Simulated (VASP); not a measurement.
# NbAu2 (P6/mmm) in VASP: a series of runs

NbAu2 is run at these levels: PBEsol; tasks: relaxation of shape and atoms at fixed volume, relaxation of cell and atoms.

All numbers are computed with VASP 6.6.1; they aren't measurements. Logs are shortened: lines on timing, memory, paths and dates and some standing lists are left out, and cuts for length are marked.

## 1. The cell of the first run

Symmetry: P6/mmm, No. 191, hexagonal system. The conventional cell has a = 4.575 Å, b = 4.575 Å, c = 2.701 Å, α = 90.00°, β = 90.00°, γ = 120.00°. Within 3.6 Å of Nb (site symmetry 6/mmm) lie 2 Nb at 2.70 Å and 12 Au at 2.97 Å. Within 3.5 Å of Au (site symmetry -6m2) lie 5 Au at 2.64 to 2.70 Å and 6 Nb at 2.97 Å.

## 2. Relaxation of shape and atoms at fixed volume, PBEsol (16.32 Å³/atom)

Input file INCAR:

```
PREC = Accurate
ENCUT = 600
EDIFF = 1E-6
ISMEAR = 0
SIGMA = 0.1
LREAL = F
LASPH = T
NELM = 60
ALGO = Fast
ISIF = 4
LWAVE = F
LCHARG = F
GGA = PS
IBRION = 2
NSW = 50
EDIFFG = -0.01
```

Input file KPOINTS:

```
Automatic mesh
0
Gamma
  12 12 16
```

Input file POSCAR:

```
NbAu2
1.0
    4.5748497948      0.0000000000      0.0000000000
   -2.2874248974      3.9619361408      0.0000000000
    0.0000000000      0.0000000000      2.7006815112
Nb Au
1 2
Direct
    0.0000000000      0.0000000000      0.0000000000
    0.3333333333      0.6666666667      0.5000000000
    0.6666666667      0.3333333333      0.5000000000
```

Potentials or basis: VASP PAW PBE potentials, release 64 (Nb_sv, Au).

Launch:

```
$ cat potpaw_PBE.64/Nb_sv/POTCAR potpaw_PBE.64/Au/POTCAR > POTCAR
$ mpirun -np 1 vasp_std > vasp.out
```

OUTCAR:

```text
PREC = Accurate
   ENCUT = 600
   EDIFF = 1E-6
   ISMEAR = 0
   LREAL = F
   LASPH = T
   NELM = 60
   ISIF = 4
   GGA = PS
   IBRION = 2
   NSW = 50
   EDIFFG = -0.01

 ion  position               nearest neighbor table
   1  0.000  0.000  0.000-   2 2.97   3 2.97   2 2.97   3 2.97   3 2.97   3 2.97   2 2.97   2 2.97
                             3 2.97   3 2.97   2 2.97   2 2.97
   2  0.333  0.667  0.500-   3 2.64   3 2.64   3 2.64   1 2.97   1 2.97   1 2.97   1 2.97   1 2.97
                             1 2.97
   3  0.667  0.333  0.500-   2 2.64   2 2.64   2 2.64   1 2.97   1 2.97   1 2.97   1 2.97   1 2.97
                             1 2.97

  LATTYP: Found a hexagonal cell.
 ALAT       =     4.5748497948
 C/A-ratio  =     0.5903322803

  Lattice vectors:

 A1 = (   4.5748497948,   0.0000000000,   0.0000000000)
 A2 = (  -2.2874248974,   3.9619361408,   0.0000000000)
 A3 = (   0.0000000000,   0.0000000000,   2.7006815112)

Analysis of symmetry for initial positions (statically):
=====================================================================
 Subroutine PRICEL returns:
 Original cell was already a primitive cell.

 Routine SETGRP: Setting up the symmetry group for a
 hexagonal supercell.

 Subroutine GETGRP returns: Found 24 space group operations
 (whereof 24 operations were pure point group operations)
 out of a pool of 24 trial point group operations.

The static configuration has the point symmetry D_6h.

Analysis of symmetry for dynamics (positions and initial velocities):
=====================================================================
 Subroutine PRICEL returns:
 Original cell was already a primitive cell.

 Routine SETGRP: Setting up the symmetry group for a
 hexagonal supercell.

 Subroutine GETGRP returns: Found 24 space group operations
 (whereof 24 operations were pure point group operations)
 out of a pool of 24 trial point group operations.

The dynamic configuration has the point symmetry D_6h.

 Subroutine INISYM returns: Found 24 space group operations
 (whereof 24 operations are pure point group operations),
 and found     1 'primitive' translations

----------------------------------------------------------------------------------------

                                     Primitive cell

  volume of cell :      48.9506

  direct lattice vectors                    reciprocal lattice vectors
     4.574849795  0.000000000  0.000000000     0.218586412  0.126200924  0.000000000
    -2.287424897  3.961936141  0.000000000     0.000000000  0.252401847  0.000000000
     0.000000000  0.000000000  2.700681511     0.000000000  0.000000000  0.370276908

  length of vectors
     4.574849795  4.574849795  2.700681511     0.252401847  0.252401847  0.370276908

  position of ions in fractional coordinates (direct lattice)
     0.000000000  0.000000000  0.000000000
     0.333333333  0.666666667  0.500000000
     0.666666667  0.333333333  0.500000000

  ion indices of the primitive-cell ions
   primitive index   ion index
                 1           1
                 2           2
                 3           3

----------------------------------------------------------------------------------------

 KPOINTS: Automatic mesh

Automatic generation of k-mesh.
 Grid dimensions read from file:
 generate k-points for:   12   12   16

 Generating k-lattice:

  Cartesian coordinates                     Fractional coordinates (reciprocal lattice)
[... 60 lines left out ...]
   EDIFF  = 0.1E-05   stopping-criterion for ELM
   LREAL  =      F    real-space projection
   EDIFFG = -.1E-01   stopping-criterion for IOM
   NSW    =     50    number of steps for IOM
   IBRION =      2    ionic relax: 0-MD 1-quasi-New 2-CG
   NFREE  =      1    steps in history (QN), initial steepest desc. (CG)
   ISIF   =      4    stress and relaxation
   ISYM   =      2    0-nonsym 1-usesym 2-fastsym
   POTIM  = 0.5000    time-step for ionic-motion
   TEBEG  =    0.0;   TEEND  =   0.0 temperature during run
   PSTRESS=    0.0 pullay stress
   NELECT =      35.0000    total number of electrons
   NUPDOWN=      -1.0000    fix difference up-down
   EMIN   =  10.00;   EMAX   =-10.00  energy-range for DOS
   EFERMI =   0.00;   METHOD = LEGACY
   ISMEAR =     0;   SIGMA  =   0.10  broadening in eV -4-tet -1-fermi 0-gaus
   EFERMI_NEDOS =   21; number of points for ismear=-14 and -15
   IALGO  =     68    algorithm
   IMIX   =      4    mixing-type and parameters
     AMIX     =   0.40;   BMIX     =  1.00
     AMIX_MAG =   1.60;   BMIX_MAG =  1.00
  volume/ion in A,a.u.               =      16.32       110.11
  Fermi-wavevector in a.u.,A,eV,Ry     =   1.463901  2.766371 29.157357  2.143005
  Thomas-Fermi vector in A             =   2.579941
   LORBIT       =      0    0 simple, 1 ext, 2 COOP (PROOUT), +10 PAW based schemes
   GGA     = PS    functional components
   LHFCALC =     F    Hartree Fock is set to
   AEXX    =    0.0000 exact exchange contribution
   IVDW    =     0    specifies the selected vdW correction
   LEPSILON=     F    determine dielectric tensor
   LRPA    =     F    only Hartree local field effects (RPA)
 conjugate gradient relaxation of ions
 non-spin polarized calculation
 RMM-DIIS sequential band-by-band and
 Gauss-broadening in eV      SIGMA  =   0.10
  energy-cutoff  :      600.00
  volume of cell :       48.95
 maximum number of plane-waves:      1650
 NGX is ok and might be reduce to    40
   NGX = 19   NGY = 19   NGZ = 11

--------------------------------------- Ionic step        1  -------------------------------------------

 number of electron      35.0000000 magnetization

 Free energy of the ion-electron system (eV)
  ---------------------------------------------------
  ext. energy  EPLUGINS =         0.00000000
  ---------------------------------------------------
  free energy    TOTEN  =       -19.37416464 eV

  energy without entropy =      -19.36869828  energy(sigma->0) =      -19.37143146

------------------------ aborting loop because EDIFF is reached ----------------------------------------

  FORCE on cell =-STRESS in cart. coord.  units (eV):
  Direction    XX          YY          ZZ          XY          YZ          ZX
  --------------------------------------------------------------------------------------
  -------------------------------------------------------------------------------------
  Total        1.9338607      1.9338607      1.9919282      0.0000000     -0.0000000      0.0000000
  in kB       63.2962646     63.2962646     65.1968436      0.0000000     -0.0000000      0.0000000
  external PRESSURE =      63.9297909 kB  Pullay stress =       0.0000000 kB

 VOLUME and BASIS-vectors are now :
 -----------------------------------------------------------------------------
  energy-cutoff  :      600.00
  volume of cell :       48.95
      direct lattice vectors                 reciprocal lattice vectors
     4.574849795  0.000000000  0.000000000     0.218586412  0.126200924  0.000000000
    -2.287424897  3.961936141  0.000000000     0.000000000  0.252401847  0.000000000
     0.000000000  0.000000000  2.700681511     0.000000000  0.000000000  0.370276908

 POSITION                                       TOTAL-FORCE (eV/Angst)
 -----------------------------------------------------------------------------------
      0.00000      0.00000      0.00000        -0.000000      0.000000      0.000000
     -0.00000      2.64129      1.35034        -0.000000      0.000000      0.000000
      2.28742      1.32065      1.35034         0.000000     -0.000000     -0.000000
 -----------------------------------------------------------------------------------
    total drift:                                0.000000     -0.000000      0.000000

  FREE ENERGIE OF THE ION-ELECTRON SYSTEM (eV)
  ---------------------------------------------------
  free  energy   TOTEN  =       -19.3741646415 eV

  energy  without entropy=      -19.3686982836  energy(sigma->0) =      -19.37143146

--------------------------------------- Ionic step        2  -------------------------------------------

 number of electron      35.0000000 magnetization

 Free energy of the ion-electron system (eV)
  ---------------------------------------------------
  ext. energy  EPLUGINS =         0.00000000
  ---------------------------------------------------
  free energy    TOTEN  =       -19.37416817 eV

  energy without entropy =      -19.36867717  energy(sigma->0) =      -19.37142267

 E-fermi :  11.7305     XC(G=0): -13.1689

 val. band max:       11.7295870176   @ k =   0.0833   0.0000   0.4375
 cond. band min:      11.7344953659   @ k =   0.0000   0.0000   0.2500
 fundamental gap:      0.0049083483
 Fermi energy:        11.7304864145

 k-point     1 :       0.0000    0.0000    0.0000
  band No.  band energies     occupation
      1     -43.8393      2.00000
      2     -20.0021      2.00000
      3     -20.0021      2.00000
      4     -18.9819      2.00000
      5       1.5013      2.00000
      6       4.0052      2.00000
[... 565 lines left out ...]
     20      13.5989      0.00000
     21      14.2033      0.00000

 [... further k-points ...]

------------------------ aborting loop because EDIFF is reached ----------------------------------------

  FORCE on cell =-STRESS in cart. coord.  units (eV):
  Direction    XX          YY          ZZ          XY          YZ          ZX
  --------------------------------------------------------------------------------------
  -------------------------------------------------------------------------------------
  Total        1.9591866      1.9591866      1.9164206      0.0000000     -0.0000000      0.0000000
  in kB       64.1251956     64.1251956     62.7254423      0.0000000     -0.0000000      0.0000000
  external PRESSURE =      63.6586111 kB  Pullay stress =       0.0000000 kB

 VOLUME and BASIS-vectors are now :
 -----------------------------------------------------------------------------
  energy-cutoff  :      600.00
  volume of cell :       48.95
      direct lattice vectors                 reciprocal lattice vectors
     4.573426275  0.000000000  0.000000000     0.218654449  0.126240205  0.000000000
    -2.286713138  3.960703337  0.000000000     0.000000000  0.252480409  0.000000000
     0.000000000 -0.000000000  2.702362995     0.000000000  0.000000000  0.370046512

 POSITION                                       TOTAL-FORCE (eV/Angst)
 -----------------------------------------------------------------------------------
      4.57343      0.00000      0.00000        -0.000000      0.000000      0.000000
     -0.00000      2.64047      1.35118        -0.000000     -0.000000      0.000000
      2.28671      1.32023      1.35118         0.000000      0.000000     -0.000000
 -----------------------------------------------------------------------------------
    total drift:                                0.000000     -0.000000     -0.000000

  FREE ENERGIE OF THE ION-ELECTRON SYSTEM (eV)
  ---------------------------------------------------
  free  energy   TOTEN  =       -19.3741681710 eV

  energy  without entropy=      -19.3686771666  energy(sigma->0) =      -19.37142267

 reached required accuracy - stopping structural energy minimisation
```

Wall time 3.4 min (1 thread of Intel Xeon 6975P-C (Granite Rapids), shared host); peak memory 0.36 GiB.

What came out:

```yaml
Free_energy: -19.3742 eV
Energy_gained_by_relaxing: 0.0 meV/atom
Ionic_steps: 2
Pressure_after_relaxing: 6.4 GPa
Band_gap_on_the_k_mesh: zero (an odd number of electrons rules out a gap without spin polarisation)
```

Final structure:
```cif
data_structure
_symmetry_space_group_name_H-M 'P 1'
_symmetry_Int_Tables_number 1
_cell_length_a 4.5734
_cell_length_b 4.5734
_cell_length_c 2.7024
_cell_angle_alpha 90.000
_cell_angle_beta 90.000
_cell_angle_gamma 120.000
_cell_volume 48.95
loop_
_atom_site_label
_atom_site_type_symbol
_atom_site_fract_x
_atom_site_fract_y
_atom_site_fract_z
_atom_site_occupancy
Nb1 Nb 0.00000 0.00000 0.00000 1
Au1 Au 0.33333 0.66667 0.50000 1
Au2 Au 0.66667 0.33333 0.50000 1
```

Caveat: the PAW data sets were made with another functional, which shifts forces and pressure a little; spin-orbit coupling is left out, which moves the levels of the heavy elements.

## 3. Relaxation of cell and atoms, PBEsol

This run uses another cell than the first one, of 16.69 Å³/atom.

Input file INCAR:

```
SYSTEM = NbAu2
PREC = Accurate
ENCUT = 600
EDIFF = 1E-6
ISMEAR = 0
SIGMA = 0.1
LREAL = .FALSE.
LASPH = .TRUE.
NELM = 100
ALGO = Fast
ISIF = 3
LWAVE = .FALSE.
LCHARG = .FALSE.
GGA = PS
IBRION = 2
NSW = 100
EDIFFG = -0.005
```

Input file KPOINTS:

```
regular mesh
0
G
  12 12 16
  0 0 0
```

Input file POSCAR:

```
NbAu2
1.0
    4.6100000000      0.0000000000      0.0000000000
   -2.3050000000      3.9923771114      0.0000000000
    0.0000000000      0.0000000000      2.7200000000
Nb Au
1 2
Direct
    0.0000000000      0.0000000000      0.0000000000
    0.3333333333      0.6666666667      0.5000000000
    0.6666666667      0.3333333333      0.5000000000
```

Potentials or basis: VASP PAW PBE potentials, release 64 (Nb_sv, Au).

Launch:

```
$ cat potpaw_PBE.64/Nb_sv/POTCAR potpaw_PBE.64/Au/POTCAR > POTCAR
$ mpirun -np 1 vasp_std > vasp.out
```

Wall time 8.3 min (1 thread of Intel Xeon 6975P-C (Granite Rapids), shared host); peak memory 0.36 GiB.

Results (log left out):

| Quantity | Value |
| --- | --- |
| Free energy | -19.4018 eV |
| Relaxed volume | 16.79 Å³/atom |
| Relaxed cell | a = 4.618 Å, b = 4.618 Å, c = 2.727 Å, α = 90.00°, β = 90.00°, γ = 120.00° |
| Space group after relaxing (to 0.1 Å) | P6/mmm (No. 191) |
| Energy gained by relaxing | 0.4 meV/atom |
| Ionic steps | 7 |
| Pressure after relaxing | 0.0 GPa |
| Band gap on the k mesh | zero (an odd number of electrons rules out a gap without spin polarisation) |

Step by step:
```csv
step,energy change (eV),largest force (eV/Å),pressure (GPa),volume (Å³)
1,0.0000,0.0000,1.28,50.06
2,0.0043,0.0000,-2.60,51.03
3,-0.0012,0.0000,0.01,50.37
4,-0.0012,0.0000,0.00,50.38
5,-0.0012,0.0000,-0.05,50.38
6,-0.0012,0.0000,0.07,50.35
7,-0.0012,0.0000,0.01,50.36
```

Final structure:
```
CELL_PARAMETERS angstrom
4.61813 0.00000 0.00000
-2.30906 3.99942 0.00000
0.00000 0.00000 2.72686
ATOMIC_POSITIONS crystal
Nb 0.00000 0.00000 0.00000
Au 0.33333 0.66667 0.50000
Au 0.66667 0.33333 0.50000
```

Levels at points of the mesh, in eV from the Fermi level:
| k point | band 16 | band 17 | band 18 | band 19 | band 20 | band 21 |
| --- | --- | --- | --- | --- | --- | --- |
| (0.00, 0.00, 0.00) | -2.49 | -2.27 | -2.27 | 2.74 | 2.75 | 2.75 |
| (0.50, 0.00, 0.00) | -2.88 | -2.35 | -0.79 | 0.52 | 0.66 | 2.41 |
| (0.00, 0.00, 0.50) | 0.09 | 0.09 | 0.36 | 1.65 | 1.65 | 5.51 |
| (0.50, 0.00, 0.50) | -1.08 | -1.03 | 0.38 | 0.85 | 1.22 | 2.57 |

Caveat: the PAW data sets were made with another functional, which shifts forces and pressure a little; spin-orbit coupling is left out, which moves the levels of the heavy elements.
